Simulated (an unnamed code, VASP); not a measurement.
**AlCo: VASP beside the unnamed code**

Aim: how closely do two programs agree when they are given the same cell, functional and k mesh? The structure shown is the end of the unnamed-code relaxation below.

Program: the unnamed code. Level of theory: plane waves, with VASP 6.6.1 beside it; PBEsol. Results are calculated unless marked as measured.

### Step 1. The structure

It takes space group P4/mmm (No. 123, tetragonal). Conventional cell: a = 2.847 Å, b = 2.847 Å, c = 2.738 Å, α = 90.00°, β = 90.00°, γ = 90.00°. Nearest to Al lie 8 Co at 2.43 Å. Nearest to Co lie 8 Al at 2.43 Å. Farther neighbours are not listed.

### Step 2. The unnamed code: relaxation, PBEsol

The unnamed code runs on its PAW soft_1 files.

This run makes the geometry at which the two programs are then compared.

input.yaml reads:

```yaml
crystal:
  lattice:
    - [2.8387758297, 0.0, 0.0]
    - [0.0, 2.8387758297, 0.0]
    - [0.0, 0.0, 2.7375426596]
  atoms:
    - { symbol: Al, position: [0.0, 0.0, 0.0] }
    - { symbol: Co, position: [0.5, 0.5, 0.5] }
kpoints:
  mp_grid: { grid: [16, 16, 16] }
hamiltonian:
  xc: pbesol
  pseudopotentials: { kind: paw, paw: { folder: soft_1 }, xc_functional: pbe }
scf:
  occupations: { method: methfessel_paxton, width: 0.2 }
output:
  forces: true
  stress: true
  eigenvalues: true
relax:
  adjacent_minimum: "off"
  f_tol: 0.001
  max_steps: 60
  cell: { stress_tol: 0.01, fix: [c, angles] }
```

Run with:

```console
$ dft run input.yaml --threads 4 --pin off --max-ram 10240MiB --backend cpu --events-out ev --progress --plain --runs-dir out
```

Numbers of over 12 decimals in the logs are rounded to 6 here.

Output:

```text
Engine: dft, aarch64-unknown-linux-gnu
Pseudopotentials: kind: paw
Pseudopotential: Al, paw, valence charge 3, recommended cutoff 420 eV (normal), soft_1/Al.paw
Pseudopotential: Co, paw, valence charge 17, recommended cutoff 420 eV (normal), soft_1/Co.paw
Functional definition: PBEsol
  exchange = pbesol_x
  correlation = pbesol_c
Crystal: 2 atoms, lattice volume = 22.061 Å³
Basis set: ecut = 420 eV, 445 PW (Γ), exchange–correlation on 40×40×40 points (8 copies of the dense FFT grid, shifted against one another)
Bands: 14, of which v1, the nominal top of the filled ones, is band 10 counted from 1 (9 counted from 0)
Symmetry: 16 space group operations
Space group: P4/mmm (ITA 123), of the structure as read, at distance tolerance 2.8e-5 Å
k-points: 405 of 4096
Non-local potential: Al, projectors of the file, l = 0: 2, l = 1: 2, l = 2: 1
Non-local potential: Co, projectors of the file, l = 0: 3, l = 1: 2, l = 2: 3, l = 3: 1
PAW form: soft (Blöchl's): semilocal exchange-correlation on the pseudo side does not see the compensation charge
PAW frozen core: Al, regenerated for the run's functional, and the local potential with it (the file was generated under x = pbe(κ = 0.804, μ = 0.219515), c = pbe(β = 0.066725))
PAW frozen core: Co, regenerated for the run's functional, and the local potential with it (the file was generated under x = pbe(κ = 0.804, μ = 0.219515), c = pbe(β = 0.066725))
PAW one-centre angular grid: Al, 110 points (default); XC on 64 Gauss nodes
PAW one-centre angular grid: Co, 590 points (default); XC on 64 Gauss nodes
Initial density: superposition of atomic densities (chi_scale 0.1, normalization cell, long waves kept (reshape's long-wave potential 0.00 eV rms))
Initial wavefunctions: pseudopotential atomic-orbital guess
Functional: x = pbesol(κ = 0.804, μ = 0.123457), c = pbesol(β = 0.046)
SCF iter   1: F=—  HF=-5618.967824 eV  |F-HF|=—  |Δ(HF+E_count)|=         —  Δρ=6.75e-2  dr2=8.59e-1  ethr=3.10e-3  ⟨swp⟩=4.1  Hψ=25845  notcnv=0
preconditioner: auto → none  [metal: Δε(μ)=0.012 eV  Ē_g=8.825 eV  σ=0.200 eV  W_gap=0.05  n_scr=6 (ndim 8)  ℏωp=27.4 eV  f_vac=0.000  D(μ)=0.96/eV (n_scr^D=6)  sad-step TF]
SCF iter   2: F=—  HF=-5618.954680 eV  |F-HF|=—  |Δ(HF+E_count)|=   1.31e-2  S|Δr|=    0.00e0  Δρ=7.46e-2  dr2=1.07e0  ethr=3.10e-3  ⟨swp⟩=1.0  Hψ=8910  notcnv=0
SCF iter   3: F=—  HF=-5618.767398 eV  |F-HF|=—  |Δ(HF+E_count)|=   1.87e-1  S|Δr|=    0.00e0  Δρ=1.38e-2  dr2=3.44e-2  ethr=3.10e-3  ⟨swp⟩=2.1  Hψ=7691  notcnv=0
SCF iter   4: F=—  HF=-5618.760498 eV  |F-HF|=—  |Δ(HF+E_count)|=   6.90e-3  S|Δr|=    0.00e0  Δρ=2.61e-3  dr2=1.09e-3  ethr=1.72e-4  ⟨swp⟩=1.1  Hψ=8669  notcnv=0  defer=10
SCF iter   5: F=—  HF=-5618.760266 eV  |F-HF|=—  |Δ(HF+E_count)|=   2.32e-4  S|Δr|=    0.00e0  Δρ=2.17e-4  dr2=5.83e-6  ethr=5.43e-6  ⟨swp⟩=2.2  Hψ=7217  notcnv=0  defer=10
SCF iter   6: F=—  HF=-5618.760277 eV  |F-HF|=—  |Δ(HF+E_count)|=   1.07e-5  S|Δr|=    0.00e0  Δρ=3.21e-5  dr2=1.19e-7  ethr=2.92e-8  ⟨swp⟩=2.2  Hψ=8748  notcnv=0  defer=10
SCF iter   7: F=-5618.760276 eV  HF=-5618.760276 eV  |F-HF|=1.64e-9  |Δ(HF+E_count)|=   4.93e-8  S|Δr|=    0.00e0  Δρ=4.24e-6  dr2=1.06e-9  ethr=5.00e-10  ⟨swp⟩=5.1  Hψ=25631  notcnv=0
SCF 1 converged in 7 iterations: F = -5618.760276 eV  dr2 = 1.06e-9
  greatest PAW one-centre occupation: 1.001 electrons in one spin orbital (limit 2), on the Co atom at site 1 (counted from 0), in its partial waves of l = 1
relax step   1: F+E_penalty+E_count = -5618.76027647 eV  Δ(F+E_penalty+E_count) = +0.000e0 eV  max|allowed force component| = 8.954e-29 eV/Å  Δτ_max = 0.0000 Å  P = +4.016 GPa  Ω = 22.061 Å³  fix = [c, alpha, beta, gamma]  reactions: c +9.360 GPa  (7 SCF iters, dr2 threshold 1.00e-7 eV, accepted)
[...]
relax step   2: F+E_penalty+E_count = -5618.76066863 eV  Δ(F+E_penalty+E_count) = -3.922e-4 eV  max|allowed force component| = 1.282e-29 eV/Å  Δτ_max = 0.0000 Å  P = +3.375 GPa  Ω = 22.131 Å³  energy of the carried Pulay correction = -3.277e-5 eV  fix = [c, alpha, beta, gamma]  reactions: c +8.917 GPa  (3 SCF iters, dr2 threshold 2.00e-7 eV, accepted)
[...]
relax step   3: F+E_penalty+E_count = -5618.76075067 eV  Δ(F+E_penalty+E_count) = -8.204e-5 eV  max|allowed force component| = 3.353e-30 eV/Å  Δτ_max = 0.0000 Å  P = +2.857 GPa  Ω = 22.188 Å³  energy of the carried Pulay correction = -5.959e-5 eV  fix = [c, alpha, beta, gamma]  reactions: c +8.558 GPa  (3 SCF iters, dr2 threshold 2.00e-7 eV, accepted)
[...]
relax step   4: F+E_penalty+E_count = -5618.76080939 eV  Δ(F+E_penalty+E_count) = -5.872e-5 eV  max|allowed force component| = 7.987e-30 eV/Å  Δτ_max = 0.0000 Å  P = +2.858 GPa  Ω = 22.188 Å³  fix = [c, alpha, beta, gamma]  reactions: c +8.558 GPa  stress off target by 7.78e-3 GPa on what of the cell is left free  SCF on the basis re-selected at this cell (its energy is not comparable with the rows above)  (5 SCF iters)
basis re-selected at this cell: Δ(F+E_penalty+E_count) = -5.872e-5 eV, ΔP = +0.001 GPa vs the last step (what re-selecting the basis moved, of the pressure what is left beyond the Pulay correction that the steps carried, after the strain that the cell walked since its last selection, with what the two solves' SCF thresholds leave and, on support functions, any second-order correction that the steps lacked; it is no m [...]
SCF converged after 5 iterations
Stability not checked: this state was not tested for a lower state beside it, because cold or Methfessel-Paxton smearing, or corrected tetrahedra, fill the levels in a way that the test cannot read (fill_not_monotonic; see scf.lower_state_search)
Free energy (F): -5618.760809 eV
Harris-Foulkes:  -5618.760809 eV  (|F-HF|=0.00e0)
Internal energy: -5618.760264 eV  (E = F + TS)
E sigma→0 (E₀):  -5618.760673 eV
Entropy (-TS):   -0.000545 eV (-0.273 meV/atom)
Fermi energy:    15.060719 eV
--- Per-component energies (eV) ---
  E_band       = -272.384558
  E_kinetic    = 323.744484
  E_local      = -3442.123950  (includes V_loc(G=0)·N_el)
  E_nonlocal   = 450.361446
  E_hartree    = 1556.931863
  E_xc         = -132.013013
  E_vxc        = -151.575393  (∫ρ·V_xc dr)
  E_paw        = -2000.675863  (= ΣΔE_a)
  E_vpaw       = -566.654792  (= ΣTr[D̂ρ^β])
  E_aug_tail   = -0.000023  (compensation charges beyond the density's cutoff)
  E_ewald      = -2375.192767
  E_core_change = 0.207559  (= ΣΔE_core)
  E_smearing   = -0.000545  (= −TS)
  E_closure    = -0.000000  (closes the sum)
  Σ components = -5618.760809   (vs F -5618.760809, Δ=0.00e0)
--- Forces (eV/Å), atoms counted from 1 ---
  atom   1  Al    -0.00000000    -0.00000000     0.00000000
  atom   2  Co     0.00000000     0.00000000     0.00000000
  max |Σ_I F_I| component: 1.56e-29 eV/Å
--- Stress (GPa, compression-positive) ---
        0.007784       0.000000       0.000000
        0.000000       0.007784       0.000000
        0.000000       0.000000       8.558298
  P = ⅓ Tr σ = 2.8580 GPa (28.580 kbar)
--- Band table (eV; the first three rows and the last of 405) ---
  k-point 0: bands = [... 6 lower, 11.9275, 14.1128, 14.2843, 14.2843, 20.7496, 20.7496, 22.2455, 23.8379]
  k-point 1: bands = [... 6 lower, 11.9311, 14.1186, 14.2325, 14.2325, 20.8650, 20.8650, 21.2865, 23.8290]
  k-point 2: bands = [... 6 lower, 11.9487, 14.0916, 14.0916, 14.1350, 19.7851, 21.1978, 21.1978, 23.8023]
  k-point 404: bands = [... 6 lower, 10.9503, 14.7887, 14.9482, 17.3724, 17.3724, 17.5297, 19.6151, 20.3829]
--- Relaxed structure (3 steps of the walk, 3 accepted, 1 SCFs on fresh bases) ---
  F+E_penalty+E_count = -5618.76080939 eV   max|allowed force component| = 7.987e-30 eV/Å   (the final SCF, on the basis selected at the relaxed cell)
  cell:  # Å, volume = 22.1883 Å³
    - [2.846960, 0, 0.0]
    - [0, 2.846960, 0.0]
    - [0.0, 0.0, 2.7375426596]
  atoms:
    - { symbol: Al, position: [0, 0, 0.0] }
    - { symbol: Co, position: [0.5, 0.5, 0.5] }
```

It took 8 s on 4 threads of Arm Neoverse V1, shared host; peak memory 0.43 GiB.

### Step 3. VASP: single point, PBEsol, pair 1

The same cell, functional, mesh and smearing now go to VASP, with its own data sets.

Lines of VASP's logs that name or quote its potential files are left out.

INCAR reads:

```
SYSTEM = AlCo
PREC = Accurate
ENCUT = 600
EDIFF = 1E-06
NELM = 120
ISMEAR = 1
SIGMA = 0.2
LREAL = .FALSE.
ALGO = Normal
GGA = PS
NBANDS = 12
LASPH = .TRUE.
LORBIT = 11
LWAVE = .FALSE.
LCHARG = .FALSE.
ISIF = 2
GGA_COMPAT = .FALSE.
KPAR = 2
```

POSCAR reads:

```
AlCo
1.0
    2.8469596191      0.0000000000      0.0000000000
    0.0000000000      2.8469596191      0.0000000000
    0.0000000000      0.0000000000      2.7375426596
Al Co
1 1
Direct
    0.0000000000      0.0000000000      0.0000000000
    0.5000000000      0.5000000000      0.5000000000
```

KPOINTS reads:

```
Automatic mesh
0
Gamma
16 16 16
0 0 0
```

The projector-augmented-wave data sets are Al and Co (PBE family, release 64).

Run with:

```console
$ mpirun -np 2 vasp_std
```

Output:

```text
[banner, memory and clock lines left out]
running    2 mpi-ranks, on    1 nodes
 distrk:  each k-point on    1 cores,    2 groups
 distr:  one band on    1 cores,    1 groups

 POSCAR found type information on POSCAR AlCo
 POSCAR found :  2 types and       2 ions
|                                                                             |
|               ----> ADVICE to this user running VASP <----                  |
|                                                                             |
|     You enforced a specific xc type in the INCAR file but a different       |
|     [... a line on the potential file left out ...]
|     I HOPE YOU KNOW WHAT YOU ARE DOING!                                     |
|                                                                             |

 LDA part: xc-table for (Slater+PW92), standard interpolation
 POSCAR, INCAR and KPOINTS ok, starting setup
 FFT: planning ... GRIDC
 FFT: planning ... GRID_SOFT
 FFT: planning ... GRID
 WAVECAR not read
 entering main loop
       N       E                     dE             d eps       ncg     rms          rms(c)
DAV:   1     0.398183950103E+02    0.39818E+02   -0.58236E+03  9788   0.119E+03
DAV:   2    -0.132172479802E+02   -0.53036E+02   -0.48921E+02  9952   0.194E+02
DAV:   3    -0.149594302586E+02   -0.17422E+01   -0.17266E+01 11876   0.411E+01
DAV:   4    -0.149869480644E+02   -0.27518E-01   -0.27508E-01 10956   0.464E+00
DAV:   5    -0.149878773907E+02   -0.92933E-03   -0.92930E-03 11804   0.947E-01    0.137E+01
DAV:   6    -0.177388788747E+02   -0.27510E+01   -0.66492E+01 10836   0.112E+02    0.177E+01
DAV:   7    -0.131110771100E+02    0.46278E+01   -0.30788E+01 10908   0.713E+01    0.195E+00
DAV:   8    -0.130779694198E+02    0.33108E-01   -0.20471E-01 10616   0.368E+00    0.116E+00
DAV:   9    -0.130634422188E+02    0.14527E-01   -0.22726E-02 13056   0.191E+00    0.309E-01
DAV:  10    -0.130629416957E+02    0.50052E-03   -0.45077E-04 11204   0.180E-01    0.145E-01
DAV:  11    -0.130629186376E+02    0.23058E-04   -0.24585E-05 11816   0.429E-02    0.892E-03
DAV:  12    -0.130629178961E+02    0.74146E-06   -0.24439E-06  9972   0.162E-02
   1 F= -.13062918E+02 E0= -.13062730E+02  d E =-.564926E-03
```

Hardware: 2 MPI ranks of Intel Xeon 6975P-C (Granite Rapids), shared host.

From OUTCAR (step 3):

```text
ion  position               nearest neighbor table
   1  0.000  0.000  0.000-   2 2.43   2 2.43   2 2.43   2 2.43   2 2.43   2 2.43   2 2.43   2 2.43

  LATTYP: Found a simple tetragonal cell.
 ALAT       =     2.8469596191
 C/A-ratio  =     0.9615670841

 Subroutine GETGRP returns: Found 16 space group operations
 (whereof 16 operations were pure point group operations)

The static configuration has the point symmetry D_4h.

 Found    405 irreducible k-points:

   k-points           NKPTS =    405   k-points in BZ     NKDIM =    405   number of bands    NBANDS=     12

   dimension x,y,z NGX =    24 NGY =   24 NGZ =   24
   dimension x,y,z NGXF=    48 NGYF=   48 NGZF=   48

   ENCUT  =  600.0 eV  44.10 Ry    6.64 a.u.   5.69  5.69  5.47*2*pi/ulx,y,z

   NELECT =      12.0000    total number of electrons

 k-points in reciprocal lattice and weights: Automatic mesh
   0.00000000  0.00000000  0.00000000       0.000
   0.06250000  0.00000000  0.00000000       0.001
   0.12500000  0.00000000  0.00000000       0.001
   0.18750000  0.00000000  0.00000000       0.001
   0.25000000  0.00000000  0.00000000       0.001
   0.31250000  0.00000000  0.00000000       0.001
   0.37500000  0.00000000  0.00000000       0.001
   0.43750000  0.00000000  0.00000000       0.001
   0.50000000  0.00000000  0.00000000       0.000
[...]
0.50000000  0.43750000  0.50000000       0.001
   0.50000000  0.50000000  0.50000000       0.000

 average (electrostatic) potential at core
       1 -68.3028       2 -77.0985

 E-fermi :  10.9991

 k-point     1 :       0.0000    0.0000    0.0000
  band No.  band energies     occupation
    ...
      2       7.8073      2.00000
      3       7.8839      2.00000
      4      10.0498      2.00000
      5      10.2214      2.00000
      6      10.2214      2.00000
      7      16.7160      0.00000
      8      16.7160      0.00000
      9      18.2119      0.00000
     10      19.8103      0.00000
     11      20.0304      0.00000
    ...

 k-point     2 :       0.0625    0.0000    0.0000
  band No.  band energies     occupation
    ...
      2       7.8041      2.00000
      3       7.8978      2.00000
      4      10.0063      2.00000
      5      10.1862      2.00000
      6      10.2255      2.00000
      7      16.0229      0.00000
      8      16.8240      0.00000
      9      18.3111      0.00000
     10      19.9339      0.00000
     11      20.5704      0.00000
    ...

 k-point     3 :       0.1250    0.0000    0.0000
  band No.  band energies     occupation
    ...
      2       7.7662      2.00000
      3       7.9491      2.00000
      4       9.8870      2.00000
      5      10.0888      2.00000
      6      10.2369      2.00000
      7      14.7413     -0.00000
      8      17.1368      0.00000
      9      18.6008      0.00000
     10      19.8999      0.00000
     11      21.7783      0.00000
    ...

  Total        0.0174580      0.0174580      1.2011655      0.0000000      0.0000000      0.0000000
  in kB        1.2606115      1.2606115     86.7341059      0.0000000      0.0000000      0.0000000
  external PRESSURE =      29.7517763 kB  Pullay stress =       0.0000000 kB

  energy-cutoff  :      600.00
  volume of cell :       22.19
      direct lattice vectors                 reciprocal lattice vectors
     2.846959619  0.000000000  0.000000000     0.351251909  0.000000000  0.000000000
     0.000000000  2.846959619  0.000000000     0.000000000  0.351251909  0.000000000
     0.000000000  0.000000000  2.737542660     0.000000000  0.000000000  0.365291111

 POSITION                                       TOTAL-FORCE (eV/Angst)
 -----------------------------------------------------------------------------------
      0.00000      0.00000      0.00000         0.000000      0.000000      0.000000
      1.42348      1.42348      1.36877         0.000000      0.000000      0.000000
 -----------------------------------------------------------------------------------
    total drift:                                0.000000     -0.000000     -0.000000

  FREE ENERGIE OF THE ION-ELECTRON SYSTEM (eV)
  ---------------------------------------------------
  free  energy   TOTEN  =       -13.0629178961 eV

  energy  without entropy=      -13.0623529703  energy(sigma->0) =      -13.06272959

 total charge
# of ion       s       p       d       tot
------------------------------------------
    1        0.399   0.448   0.000   0.847
    2        0.453   0.544   7.543   8.540
--------------------------------------------------
tot          0.853   0.991   7.543   9.387

[... 3 further parts left out ...]
```

This run has no spin polarisation, so a moment on Co, if there is one, isn't seen.

### Step 4. Comparison

Known differences besides the potentials themselves: the data sets hold 20 valence electrons in the unnamed code (on its PAW soft_1 files) and 12 in VASP; the cutoff is 420 eV in the unnamed code and 600 eV in VASP; the unnamed code makes its cores anew for this functional, VASP keeps those of its PBE data sets; the unnamed code's pressure holds a Pulay correction, VASP's none. Total energies have different zeros and are not compared.

The two programs side by side:

| quantity | unnamed code | VASP | difference |
| --- | --- | --- | --- |
| pressure (GPa) | 2.86 | 2.98 | -0.12 |

### Step 5. The unnamed code: relaxation, PBEsol

This run makes the geometry at which the two programs are then compared. The cell compared in this pair holds 22.09 Å³, against 22.19 Å³ for the pair before.

The structure compared here is the end of the unnamed-code relaxation.

input.yaml, as its differences from that of step 2:

```diff
@@ -2,5 +2,5 @@
   lattice:
-    - [2.8387758297, 0.0, 0.0]
-    - [0.0, 2.8387758297, 0.0]
-    - [0.0, 0.0, 2.7375426596]
+    - [2.8469596191, 0.0, 0.0]
+    - [0.0, 2.8469596191, 0.0]
+    - [0.0, 0.0, 2.7093205703]
   atoms:
```

Run with:

```console
$ dft run input.yaml --threads 4 --pin off --max-ram 10240MiB --backend cpu --events-out ev --progress --plain --runs-dir out
```

Output:

```text
[...]
Crystal: 2 atoms, lattice volume = 21.960 Å³
Basis set: ecut = 420 eV, 429 PW (Γ), exchange–correlation on 40×40×40 points (8 copies of the dense FFT grid, shifted against one another)
Bands: 14, of which v1, the nominal top of the filled ones, is band 10 counted from 1 (9 counted from 0)
Symmetry: 16 space group operations
[...]
k-points: 405 of 4096
[...]
k-point 404: bands = [... 6 lower, 11.0150, 14.8464, 15.0600, 17.4424, 17.4424, 17.6553, 19.7453, 20.3850]
--- Relaxed structure (3 steps of the walk, 3 accepted, 1 SCFs on fresh bases) ---
[...]
cell:  # Å, volume = 22.0877 Å³
    - [2.855259, 0, 0]
    - [0, 2.855259, 0]
    - [0, 0, 2.7093205703]
  atoms:
    - { symbol: Al, position: [0, 0, 0] }
    - { symbol: Co, position: [0.5, 0.5, 0.500000] }
[key lines of the parts left out:]
SCF converged after 5 iterations
Free energy (F): -5618.746148 eV
Fermi energy:    15.125031 eV
P = ⅓ Tr σ = 3.9951 GPa (39.951 kbar)
```

The job ended after 8.1 s (4 threads of Arm Neoverse V1, shared host; peak memory 0.43 GiB).

### Step 6. VASP: single point, PBEsol, pair 2

The same cell, functional, mesh and smearing now go to VASP, with its own data sets.

INCAR is that of step 3.

POSCAR reads:

```
AlCo
1.0
    2.8552587369      0.0000000000      0.0000000000
    0.0000000000      2.8552587369      0.0000000000
    0.0000000000      0.0000000000      2.7093205703
Al Co
1 1
Direct
    0.0000000000      0.0000000000      0.0000000000
    0.5000000000      0.5000000000      0.5000000000
```

KPOINTS is that of step 3.

Run with:

```console
$ mpirun -np 2 vasp_std
```

Output:

```text
[banner, memory and clock lines left out]
running    2 mpi-ranks, on    1 nodes
[...]
[... a notice as in an earlier step ...]

 LDA part: xc-table for (Slater+PW92), standard interpolation
 POSCAR, INCAR and KPOINTS ok, starting setup
[...]
entering main loop
       N       E                     dE             d eps       ncg     rms          rms(c)
DAV:   1     0.398887138383E+02    0.39889E+02   -0.58648E+03  9816   0.120E+03
DAV:   2    -0.131911732765E+02   -0.53080E+02   -0.48976E+02  9996   0.193E+02
DAV:   3    -0.149440118954E+02   -0.17528E+01   -0.17360E+01 11724   0.414E+01
DAV:   4    -0.149715326508E+02   -0.27521E-01   -0.27512E-01 10960   0.466E+00
[...]
DAV:  10    -0.130481756124E+02    0.48919E-03   -0.45316E-04 11232   0.184E-01    0.146E-01
DAV:  11    -0.130481521041E+02    0.23508E-04   -0.26008E-05 11680   0.442E-02    0.829E-03
DAV:  12    -0.130481513416E+02    0.76249E-06   -0.24771E-06 10544   0.152E-02
   1 F= -.13048151E+02 E0= -.13047745E+02  d E =-.122044E-02
```

Hardware: 2 MPI ranks of Intel Xeon 6975P-C (Granite Rapids), shared host.

(Part 1 of 2 ends here.)

[Lines on the potential files, build, host, timing and source positions are cut from VASP's logs without a mark.]

[Logs are printed without paths, hosts, clocks, repeated set-up lines and the standing remarks that a program may print on its own settings, such as how far it seeks lower states.]

[Hosts, paths, dates, database ids (printed as entryN), source tags and the programs' standing remarks are cut or masked in the printed files.]

[VASP runs that did not converge can be left out without a line of their own.]
